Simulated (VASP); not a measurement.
## Sc3CoC4: structure and properties in VASP

What structure and properties does r2SCAN give Sc3CoC4, and how near are they to the measured ones? The steps: full relaxation (r2SCAN), single point with fields (r2SCAN), bands along the symmetry lines (r2SCAN), density of states (r2SCAN) and independent-particle dielectric function (r2SCAN). The start is a cell from a database of measured crystal structures.

Method: r2SCAN, spin-polarised from a ferromagnetic start (one magnetic atom a cell); plane waves and PAW (Sc_sv, Co, C), in the first sound run; inputs show where later runs differ, in VASP 6.6.1.

Experimental background.

“On the 12C/13C carbon isotope effect in the quasi one-dimensional superconductor Sc3CoC4” (2017, arxiv:1712.05649) reports for Sc3CoC4, orthorhombic high-temperature phase, by powder X-ray diffraction, Le Bail fit (arc-melted, natural-abundance carbon): lattice constant a (a of the orthorhombic cell) 3.3954 ± 0.001 Å; lattice constant b (b of the orthorhombic cell) 4.373 ± 0.001 Å; lattice constant c (c of the orthorhombic cell) 11.993 ± 0.004 Å.

This is a report of a sequence of runs, with most program output left out.

## Step 1: The structure

Before any relaxation, the start is as follows. The structure is orthorhombic, space group Immm (No. 71). Conventional cell: a = 3.393 Å, b = 4.369 Å, c = 11.985 Å, α = 90.00°, β = 90.00°, γ = 90.00°. Nearest to Sc lie 8 C at 2.38 Å. Nearest to Sc lie 6 C at 2.36 Å. Co has 4 C at 2.09 Å nearest. Nearest to C lie 1 C at 1.45 Å and 1 Co at 2.09 Å and 5 Sc at 2.36 to 2.38 Å. Farther neighbours are not listed.

## Step 2: Full relaxation (r2SCAN)

Properties are meant for the cell that this level of theory prefers, so cell and atoms are relaxed first (ISIF = 3) until forces and stress are small; EDIFFG sets the threshold. r2SCAN adds the kinetic-energy density, costs more than a GGA and is run with LASPH.

INCAR reads:

```
SYSTEM = Sc3CoC4
PREC = Accurate
ENCUT = 520
EDIFF = 1E-06
NELM = 100
ISMEAR = 0
SIGMA = 0.05
LREAL = .FALSE.
ALGO = Normal
METAGGA = R2SCAN
LASPH = .TRUE.
NBANDS = 43
ISPIN = 2
MAGMOM = 0 0 0 2 0 0 0 0
LMAXMIX = 4
LORBIT = 11
LWAVE = .FALSE.
LCHARG = .FALSE.
KPAR = 4
IBRION = 2
NSW = 60
ISIF = 3
EDIFFG = -0.01
```

POSCAR reads:

```
Sc3CoC4
1.0
   -3.3935000000      0.0000000000      0.0000000000
    0.0000000000      4.3687000000      0.0000000000
    1.6967500000     -2.1843500000     -5.9925500000
Sc Co C
3 1 4
Direct
    0.0000000000      0.5000000000      0.0000000000
    0.1880420000      0.1880420000      0.3760840000
    0.8119580000      0.8119580000      0.6239160000
    0.5000000000      0.0000000000      0.0000000000
    0.3752000000      0.2088000000      0.7504000000
    0.3752000000      0.5416000000      0.7504000000
    0.6248000000      0.7912000000      0.2496000000
    0.6248000000      0.4584000000      0.2496000000
```

KPOINTS reads:

```
Automatic mesh
0
Gamma
8 8 8
0 0 0
```

PAW data sets: Sc_sv, Co and C (PBE family, release 64).

On the command line:

```bash
$ mpirun -np 4 vasp_std
```

It took 43 min on 4 MPI ranks of Intel Xeon 6975P-C (Granite Rapids), shared host; peak memory 2.6 GiB; 2.6 h of CPU time.

The moments of the start collapse, so the state is non-magnetic; other starts or orders were not tried. The PAW data sets were made with PBE, which is usual practice but a small mismatch for other functionals. The run keeps the 8 symmetry operations of its start, so it cannot find a distortion of lower symmetry.

The steps of the relaxation:

```csv
step,energy less that of the first step (eV),largest force (eV/Å),pressure (GPa),volume (Å³)
1,0.0000,0.1600,-0.50,88.84
2,-0.0145,0.2683,1.09,88.39
3,-0.0145,0.2816,1.19,88.36
4,-0.0202,0.0881,-0.02,88.77
5,-0.0205,0.0647,0.20,88.70
6,-0.0209,0.0317,-0.05,88.82
7,-0.0210,0.0191,-0.17,88.87
8,-0.0211,0.0121,-0.02,88.80
9,-0.0211,0.0105,0.05,88.78
10,-0.0211,0.0105,0.05,88.78
11,-0.0211,0.0110,0.08,88.79
12,-0.0211,0.0113,0.04,88.80
13,-0.0211,0.0117,-0.03,88.80
14,-0.0211,0.0076,0.01,88.79
```

```csv
"conventional cell, symmetrised",before,after,change
a (Å),3.393,3.438,+1.3 %
b (Å),4.369,4.325,-1.0 %
c (Å),11.985,11.943,-0.4 %
volume (Å³/atom),11.11,11.10,-0.1 %
```

The atoms that moved most (Å, as changes of fractional coordinates times the final cell):

```csv
atom,dx,dy,dz,length
C5,0.000,-0.006,-0.016,0.017
C7,0.000,0.006,0.016,0.017
C6,0.000,0.006,-0.016,0.017
C8,0.000,-0.006,0.016,0.017
```

Final coordinates:

```cif
data_structure
_symmetry_space_group_name_H-M 'P 1'
_symmetry_Int_Tables_number 1
_cell_length_a 3.4379
_cell_length_b 4.3248
_cell_length_c 6.5795
_cell_angle_alpha 109.187
_cell_angle_beta 105.145
_cell_angle_gamma 90.000
_cell_volume 88.79
loop_
_atom_site_label
_atom_site_type_symbol
_atom_site_fract_x
_atom_site_fract_y
_atom_site_fract_z
_atom_site_occupancy
Sc1 Sc 0.00000 0.50000 0.00000 1
Sc2 Sc 0.18808 0.18808 0.37617 1
Sc3 Sc 0.81192 0.81192 0.62383 1
Co4 Co 0.50000 0.00000 0.00000 1
C5 C 0.37653 0.20877 0.75307 1
C6 C 0.37653 0.54430 0.75307 1
C7 C 0.62347 0.79123 0.24693 1
C8 C 0.62347 0.45570 0.24693 1
```

Numbers from this step:

| Property | Result |
| --- | --- |
| electrons | 58 |
| bands | 43 |
| irreducible k points | 95 |
| symmetry operations | 8 |
| free energy (TOTEN) | -91.3596 eV |
| energy at zero smearing | -91.3576 eV |
| Fermi energy | 6.929 eV |
| pressure | 0.01165 GPa |
| moment of the cell, from the last line of the log | 0.0998 μB |
| metallic | yes |
| SCF cycles over all ionic steps | 108 |

Spin moment in the PAW sphere by atom:

```csv
atom,spin moment in the PAW sphere (μB)
Sc1,0.0050
Sc2,0.0030
Sc3,0.0030
Co4,0.0830
C5,0.0000
C6,0.0000
C7,0.0000
C8,0.0000
```

It ends with a largest force of 0.008 eV/Å and a pressure of 0.01 GPa. The volume lies -0.1 % from that of the database's start, which holds the thermal and zero-point expansion of its experiment.

## Step 3: Single point with fields (r2SCAN)

A single point on the relaxed cell gives a clean self-consistent state, with density, ELF and potential written out.

INCAR, as its differences from that of step 2:

```diff
@@ -17,7 +17,5 @@
 LWAVE = .FALSE.
-LCHARG = .FALSE.
-KPAR = 4
-IBRION = 2
-NSW = 60
-ISIF = 3
-EDIFFG = -0.01
+LCHARG = .TRUE.
+ISIF = 2
+LELF = .TRUE.
+LVHAR = .TRUE.
```

POSCAR reads:

```
Sc3CoC4
1.0
   -3.4378842987      0.0000000000      0.0000000000
    0.0000000000      4.3248151082      0.0000000000
    1.7189421493     -2.1624075541     -5.9715049051
Sc Co C
3 1 4
Direct
    0.0000000000      0.5000000000      0.0000000000
    0.1880829397      0.1880829397      0.3761658795
    0.8119170603      0.8119170603      0.6238341205
    0.5000000000      0.0000000000      0.0000000000
    0.3765348697      0.2087679049      0.7530697394
    0.3765348697      0.5443018345      0.7530697394
    0.6234651303      0.7912320951      0.2469302606
    0.6234651303      0.4556981655      0.2469302606
```

KPOINTS is that of step 2.

On the command line:

```bash
$ mpirun -np 4 vasp_std
```

Wall time 7.9 min (4 MPI ranks); peak memory 1.3 GiB; 32 min of CPU time.

With spin, VASP writes an ELF for each channel.

Numbers from this step:

| Item | Value |
| --- | --- |
| electronic steps | 23 |
| bands | 44 |
| free energy (TOTEN) | -91.3595 eV |
| energy at zero smearing | -91.3575 eV |
| pressure | -0.04778 GPa |
| moment of the cell, from the last line of the log | 0.1026 μB |

Valence electrons inside each PAW sphere by angular momentum. Sphere charges, by row:

```csv
atom,s (e),p (e),d (e),tot (e)
Sc1,2.19,6.234,1.214,9.638
Sc2,2.2,6.221,1.144,9.564
Sc3,2.2,6.221,1.144,9.564
Co4,0.484,0.656,7.354,8.495
C5,0.879,1.564,0,2.444
C6,0.879,1.564,0,2.444
C7,0.879,1.564,0,2.444
C8,0.879,1.564,0,2.444
```

Spin density in the bc plane of the conventional cell at fractional x = 0.000, with atoms of Sc and Co and C within 0.2 Å of it.

Ten even steps from '0' (0.00 e/Å³) to '9' (0.10 e/Å³), each cell a mean:
```
00000000000000
00000000000000
00000000000000
00000000000000
00000000000000
00000000000000
00000000000000
00000000000000
00000000000000
00000000000000
00000022100000
00000279510000
00000267410000
00000001000000
00000000000000
00000000000000
00000000000000
00000000000000
00000000000000
00000000000000
00000000000000
00000000000000
00000000000000
00000000000000
```
Columns run along b (4.3 Å), rows up along c (11.9 Å), edges of the conventional cell, whose origin can differ from the input's. Atoms in or near the plane, at fractional coordinates: Sc at (0.50, 0.00), Sc at (0.00, 0.81), Sc at (0.00, 0.19), Co at (0.50, 0.50), C at (0.83, 0.62), C at (0.17, 0.62), C at (0.17, 0.38), C at (0.83, 0.38).

ELF of up spins in the bc plane of the conventional cell at fractional x = 0.000, with atoms of Sc and Co and C within 0.2 Å of it. It is the smooth field of the valence electrons, not physical close to the nuclei.

Ten even steps from '_' (0.00) to '@' (0.87), each cell a mean:
```
==--::..--##@@@@%%++....--==
::::......::====--......::::
--::......__________......--
%%%%++..______________::##%%
@@@@**::______________==%%@@
##**--....::......::..::++##
::::==**##++::..==**##**--::
**##%%@@@@##::..++%%@@@@%%**
@@++::++%%##--..++%%##----##
@@**==**%%**::::==##%%++==%%
****####++::......==**####**
..::----::________..::--::..
::--====::..______..--====::
######%%##==::..::++%%%%####
@@++::++%%##--::==%%##----%%
%%**++##@@##--..++%%%%**++##
==**%%@@@@##::..==%%@@@@##++
------==++==::..--++++--::--
%%%%++..__..........__--**%%
@@@@**::______________==%%@@
##**--..______________::++##
..........__________........
----::....==**##++--....::--
====::..==%%@@@@%%**::..--==
```
Columns run along b (4.3 Å), rows up along c (11.9 Å), edges of the conventional cell, whose origin can differ from the input's. Atoms in or near the plane, at fractional coordinates: Sc at (0.50, 0.00), Sc at (0.00, 0.81), Sc at (0.00, 0.19), Co at (0.50, 0.50), C at (0.83, 0.62), C at (0.17, 0.62), C at (0.17, 0.38), C at (0.83, 0.38).

Electrostatic potential energy in the bc plane of the conventional cell at fractional x = 0.000, with atoms of Sc and Co and C within 0.2 Å of it. With pseudopotentials it is smooth inside the atoms' cores, unlike the true potential.

Ten even steps from '_' (-48 eV) to '@' (2 eV), each cell a mean:
```
@@@@@@%%##++==--==**%%@@@@@@
@@@@@@@@%%##******%%@@@@@@@@
####%%@@@@@@@@@@@@@@@@%%%%##
====**%%@@@@@@@@@@@@%%##++==
----++##@@@@@@@@@@@@%%**==--
==++**%%@@@@@@@@@@@@@@##**++
%%%%@@@@@@@@@@@@@@@@@@@@%%%%
%%##**##@@@@@@@@@@@@%%****%%
++..==::++@@@@@@@@%%::--::::
**::::::**@@@@@@@@%%--::::==
@@%%%%%%%%##==--++%%%%%%%%@@
@@@@@@@@##::______++%%@@@@@@
@@@@@@@@##--____..**%%@@@@@@
%%##++**%%%%##**##%%##++**%%
++..==::++@@@@@@@@%%::----::
**::::::**@@@@@@@@%%==::::==
%%%%%%@@@@@@@@@@@@@@@@%%%%%%
####%%@@@@@@@@@@@@@@@@@@%%##
====**%%@@@@@@@@@@@@%%##++==
----++##@@@@@@@@@@@@%%**==--
==++##%%@@@@@@@@@@@@@@##**++
%%%%@@@@@@%%%%%%%%@@@@@@%%%%
@@@@@@@@%%**++++**##%%@@@@@@
@@@@@@%%**==----==++##@@@@@@
```
Columns run along b (4.3 Å; values clipped at the 3rd and 97th percentile), rows up along c (11.9 Å), edges of the conventional cell, whose origin can differ from the input's. Atoms in or near the plane, at fractional coordinates: Sc at (0.50, 0.00), Sc at (0.00, 0.81), Sc at (0.00, 0.19), Co at (0.50, 0.50), C at (0.83, 0.62), C at (0.17, 0.62), C at (0.17, 0.38), C at (0.83, 0.38).

In this run the pressure is -0.05 GPa, small enough to go on.

## Step 4: Bands along the symmetry lines (r2SCAN)

This step: r2SCAN, spin-polarised from a ferromagnetic start; plane waves and PAW (Sc_sv, Co, C) (VASP 6.6.1).

Levels along the symmetry lines show where the bands peak and cross; KPOINTS_OPT computes them in the converged potential.

INCAR reads:

```
SYSTEM = Sc3CoC4
PREC = Accurate
ENCUT = 520
EDIFF = 1E-06
NELM = 100
ISMEAR = 0
SIGMA = 0.05
LREAL = .FALSE.
ALGO = Normal
METAGGA = R2SCAN
LASPH = .TRUE.
NBANDS = 54
ISPIN = 2
MAGMOM = 0.005 0.003 0.003 0.087 -0 -0 -0 -0
LMAXMIX = 4
LORBIT = 11
LWAVE = .FALSE.
LCHARG = .FALSE.
KPAR = 4
```

POSCAR is that of step 3.

KPOINTS is that of step 3.

KPOINTS_OPT reads:

```
Line mode
12
Line-mode
Reciprocal
  0.00000000   0.00000000   0.00000000 GAMMA
  0.54143095   0.00000000  -0.27071548 X

  0.54143095   0.00000000  -0.27071548 X
  0.54143095   0.43443418  -0.48793257 L

  0.54143095   0.43443418  -0.48793257 L
  0.50000000   0.50000000  -0.50000000 T

  0.50000000   0.50000000  -0.50000000 T
  0.50000000   0.50000000  -0.25000000 W

  0.50000000   0.50000000  -0.25000000 W
  0.50000000   0.00000000   0.00000000 R

  0.50000000   0.00000000   0.00000000 R
  0.45856905   0.00000000   0.27071548 X1

  0.45856905   0.00000000   0.27071548 X1
  0.00000000   0.00000000   0.50000000 Z

  0.00000000   0.00000000   0.50000000 Z
  0.00000000   0.00000000   0.00000000 GAMMA

  0.00000000   0.00000000   0.00000000 GAMMA
  0.00000000   0.56556582  -0.28278291 Y

  0.00000000   0.56556582  -0.28278291 Y
  0.00000000   0.50000000   0.00000000 S

  0.00000000   0.50000000   0.00000000 S
  0.50000000   0.50000000  -0.25000000 W

  0.45856905   0.56556582  -0.51206743 L1
  0.00000000   0.56556582  -0.28278291 Y

  0.00000000   0.43443418   0.28278291 Y1
  0.00000000   0.00000000   0.50000000 Z
```

On the command line:

```bash
$ mpirun -np 4 vasp_std
```

Wall time 16 min (4 MPI ranks); peak memory 4.5 GiB.

The cell is typed on its shortest vectors, so the axes of tensors and the coordinates of k-points follow the printed cell and not the standard setting.

This step gave:

```
electronic steps                                  : 19
bands                                             : 54
free energy (TOTEN)                               : -91.3594 eV
energy at zero smearing                           : -91.3573 eV
pressure                                          : 0.1132 GPa
moment of the cell, from the last line of the log : 0.0355 μB
```

Spin moment in the PAW sphere by atom:

```csv
atom,spin moment in the PAW sphere (μB)
Sc1,0.0020
Sc2,0.0010
Sc3,0.0010
Co4,0.0290
C5,0.0000
C6,0.0000
C7,0.0000
C8,0.0000
```

Spin up. The electronic bands at the labelled points (eV, zero at the Fermi level; # counts the bands kept):

```csv
point,#12,#13,#14,#15,#16,#17,#18,#19
Γ,-1.45,-1.16,0.14,0.65,0.77,0.78,0.97,1.40
0.45 of the way,-1.48,-1.29,-0.72,-0.37,0.66,0.96,1.40,2.57
X,-1.63,-1.25,-1.19,-1.09,-0.58,1.06,2.05,2.26
0.45 of the way,-1.40,-1.25,-0.83,-0.64,-0.61,1.03,1.94,2.45
L,-1.69,-1.08,-0.82,-0.49,0.01,1.29,1.66,2.66
0.45 of the way,-1.77,-1.12,-0.81,-0.43,0.01,1.26,1.73,2.57
T,-1.85,-1.15,-0.80,-0.40,0.00,1.24,1.77,2.52
0.55 of the way,-1.82,-1.20,-0.82,-0.34,0.03,1.06,2.03,2.54
W,-1.81,-1.24,-0.83,-0.31,0.04,0.96,2.22,2.56
0.55 of the way,-1.24,-1.14,-1.03,-0.79,-0.26,0.79,2.37,2.40
R,-1.68,-1.12,-1.10,-1.06,-0.73,1.00,2.12,2.31
0.55 of the way,-1.66,-1.17,-1.15,-1.08,-0.67,1.03,2.11,2.28
X1,-1.63,-1.25,-1.19,-1.09,-0.58,1.06,2.05,2.26
0.55 of the way,-1.43,-1.16,-1.15,-0.62,0.66,1.25,1.52,2.10
Z,-1.17,-1.13,-0.99,-0.35,0.07,1.17,2.47,2.48
0.45 of the way,-1.31,-1.06,-0.41,-0.16,0.27,1.11,1.94,1.95
Γ,-1.45,-1.16,0.14,0.65,0.77,0.78,0.97,1.40
0.45 of the way,-1.71,-1.23,-1.00,0.10,0.51,1.43,1.62,1.95
Y,-1.38,-1.13,-0.91,-0.48,1.11,1.20,2.06,2.13
0.45 of the way,-1.39,-1.06,-1.03,-0.56,1.15,1.43,1.98,2.20
S,-1.36,-1.13,-1.03,-0.59,1.18,1.53,2.02,2.26
0.55 of the way,-1.53,-1.41,-0.68,-0.60,0.50,1.29,2.46,2.74
W,-1.81,-1.24,-0.83,-0.31,0.04,0.96,2.22,2.56
jump to L1,-1.69,-1.08,-0.82,-0.49,0.01,1.29,1.66,2.66
0.45 of the way,-1.56,-1.29,-0.64,-0.58,0.52,1.33,2.23,2.29
Y,-1.38,-1.13,-0.91,-0.48,1.11,1.20,2.06,2.13
```

Of the projections kept (Sc, Co, C), the largest for each band there; the rest of the weight can lie on other orbitals:

```csv
point,#12,#13,#14,#15,#16,#17,#18,#19
Γ,Co 0.90,Co 0.87,Sc 0.50,C 0.60,Sc 0.88,Sc 0.53,Sc 0.56,Sc 0.59
X,Co 0.88,Co 0.51,Sc 0.67,Co 0.84,Co 0.83,Co 0.38,Sc 0.85,Sc 0.78
L,Co 0.55,Co 0.73,Co 0.83,Sc 0.62,Co 0.49,Co 0.55,Sc 0.75,Sc 0.74
T,Sc 0.42,Co 0.76,Co 0.83,Sc 0.68,Co 0.51,Co 0.58,Sc 0.79,Sc 0.72
W,Sc 0.42,Co 0.66,Co 0.87,Sc 0.59,Co 0.52,Sc 0.45,Sc 0.51,Sc 0.73
R,Co 0.88,Sc 0.75,Sc 0.64,Co 0.85,Co 0.97,Co 0.39,Sc 0.90,Sc 0.73
```

Spin down. The electronic bands at the labelled points (eV, zero at the Fermi level; # counts the bands kept):

```csv
point,#12,#13,#14,#15,#16,#17,#18,#19
Γ,-1.42,-1.13,0.16,0.65,0.77,0.80,0.98,1.42
0.45 of the way,-1.46,-1.27,-0.72,-0.35,0.68,0.98,1.41,2.57
X,-1.60,-1.23,-1.18,-1.07,-0.53,1.08,2.06,2.27
0.45 of the way,-1.38,-1.24,-0.81,-0.60,-0.60,1.04,1.95,2.46
L,-1.68,-1.05,-0.78,-0.49,0.03,1.31,1.67,2.67
0.45 of the way,-1.76,-1.10,-0.77,-0.43,0.03,1.28,1.73,2.58
T,-1.84,-1.12,-0.76,-0.40,0.02,1.27,1.77,2.53
0.55 of the way,-1.82,-1.17,-0.78,-0.34,0.04,1.08,2.04,2.55
W,-1.80,-1.22,-0.78,-0.31,0.06,0.98,2.23,2.56
0.55 of the way,-1.23,-1.13,-1.02,-0.74,-0.25,0.80,2.38,2.40
R,-1.65,-1.12,-1.10,-1.04,-0.67,1.01,2.12,2.32
0.55 of the way,-1.63,-1.16,-1.14,-1.06,-0.63,1.04,2.11,2.29
X1,-1.60,-1.23,-1.18,-1.07,-0.53,1.08,2.06,2.27
0.55 of the way,-1.43,-1.14,-1.12,-0.61,0.66,1.26,1.54,2.10
Z,-1.14,-1.13,-0.96,-0.35,0.08,1.19,2.47,2.48
0.45 of the way,-1.29,-1.03,-0.40,-0.15,0.28,1.12,1.95,1.96
Γ,-1.42,-1.13,0.16,0.65,0.77,0.80,0.98,1.42
0.45 of the way,-1.69,-1.23,-0.99,0.11,0.53,1.44,1.63,1.95
Y,-1.36,-1.11,-0.91,-0.47,1.11,1.22,2.07,2.14
0.45 of the way,-1.36,-1.03,-1.03,-0.55,1.16,1.44,1.99,2.21
S,-1.33,-1.13,-1.01,-0.59,1.18,1.55,2.02,2.27
0.55 of the way,-1.50,-1.39,-0.65,-0.60,0.52,1.31,2.47,2.74
W,-1.80,-1.22,-0.78,-0.31,0.06,0.98,2.23,2.56
jump to L1,-1.68,-1.05,-0.78,-0.49,0.03,1.31,1.67,2.67
0.45 of the way,-1.53,-1.27,-0.64,-0.56,0.54,1.35,2.23,2.29
Y,-1.36,-1.11,-0.91,-0.47,1.11,1.22,2.07,2.14
```

Of the projections kept (Sc, Co, C), the largest for each band there; the rest of the weight can lie on other orbitals:

```csv
point,#12,#13,#14,#15,#16,#17,#18,#19
Γ,Co 0.90,Co 0.87,Sc 0.49,C 0.60,Sc 0.88,Sc 0.53,Sc 0.56,Sc 0.59
X,Co 0.88,Sc 0.51,Sc 0.67,Co 0.84,Co 0.84,Co 0.38,Sc 0.85,Sc 0.78
L,Co 0.56,Co 0.70,Co 0.86,Sc 0.62,Co 0.49,Co 0.55,Sc 0.75,Sc 0.74
T,Sc 0.42,Co 0.74,Co 0.86,Sc 0.68,Co 0.51,Co 0.58,Sc 0.79,Sc 0.71
W,Sc 0.42,Co 0.64,Co 0.88,Sc 0.59,Co 0.53,Sc 0.45,Sc 0.51,Sc 0.73
R,Co 0.88,Sc 0.76,Sc 0.64,Co 0.85,Co 0.97,Co 0.40,Sc 0.90,Sc 0.73
```

There is no gap at this level.

(Part 1 of 2 ends here.)

[Lines on the potential files, build, host, timing and source positions are cut from VASP's logs without a mark.]

[Logs are printed without paths, hosts, clocks, repeated set-up lines and the standing remarks that a program may print on its own settings, such as how far it seeks lower states.]

[Hosts, paths, dates, database ids (printed as entryN), source tags and the programs' standing remarks are cut or masked in the printed files.]

[A measured line is paired with the nearest computed mode of its activity, which favours agreement.]

[In band tables of VASP the shares of atoms and orbitals are scaled to a sum of 1 inside the atoms' spheres.]
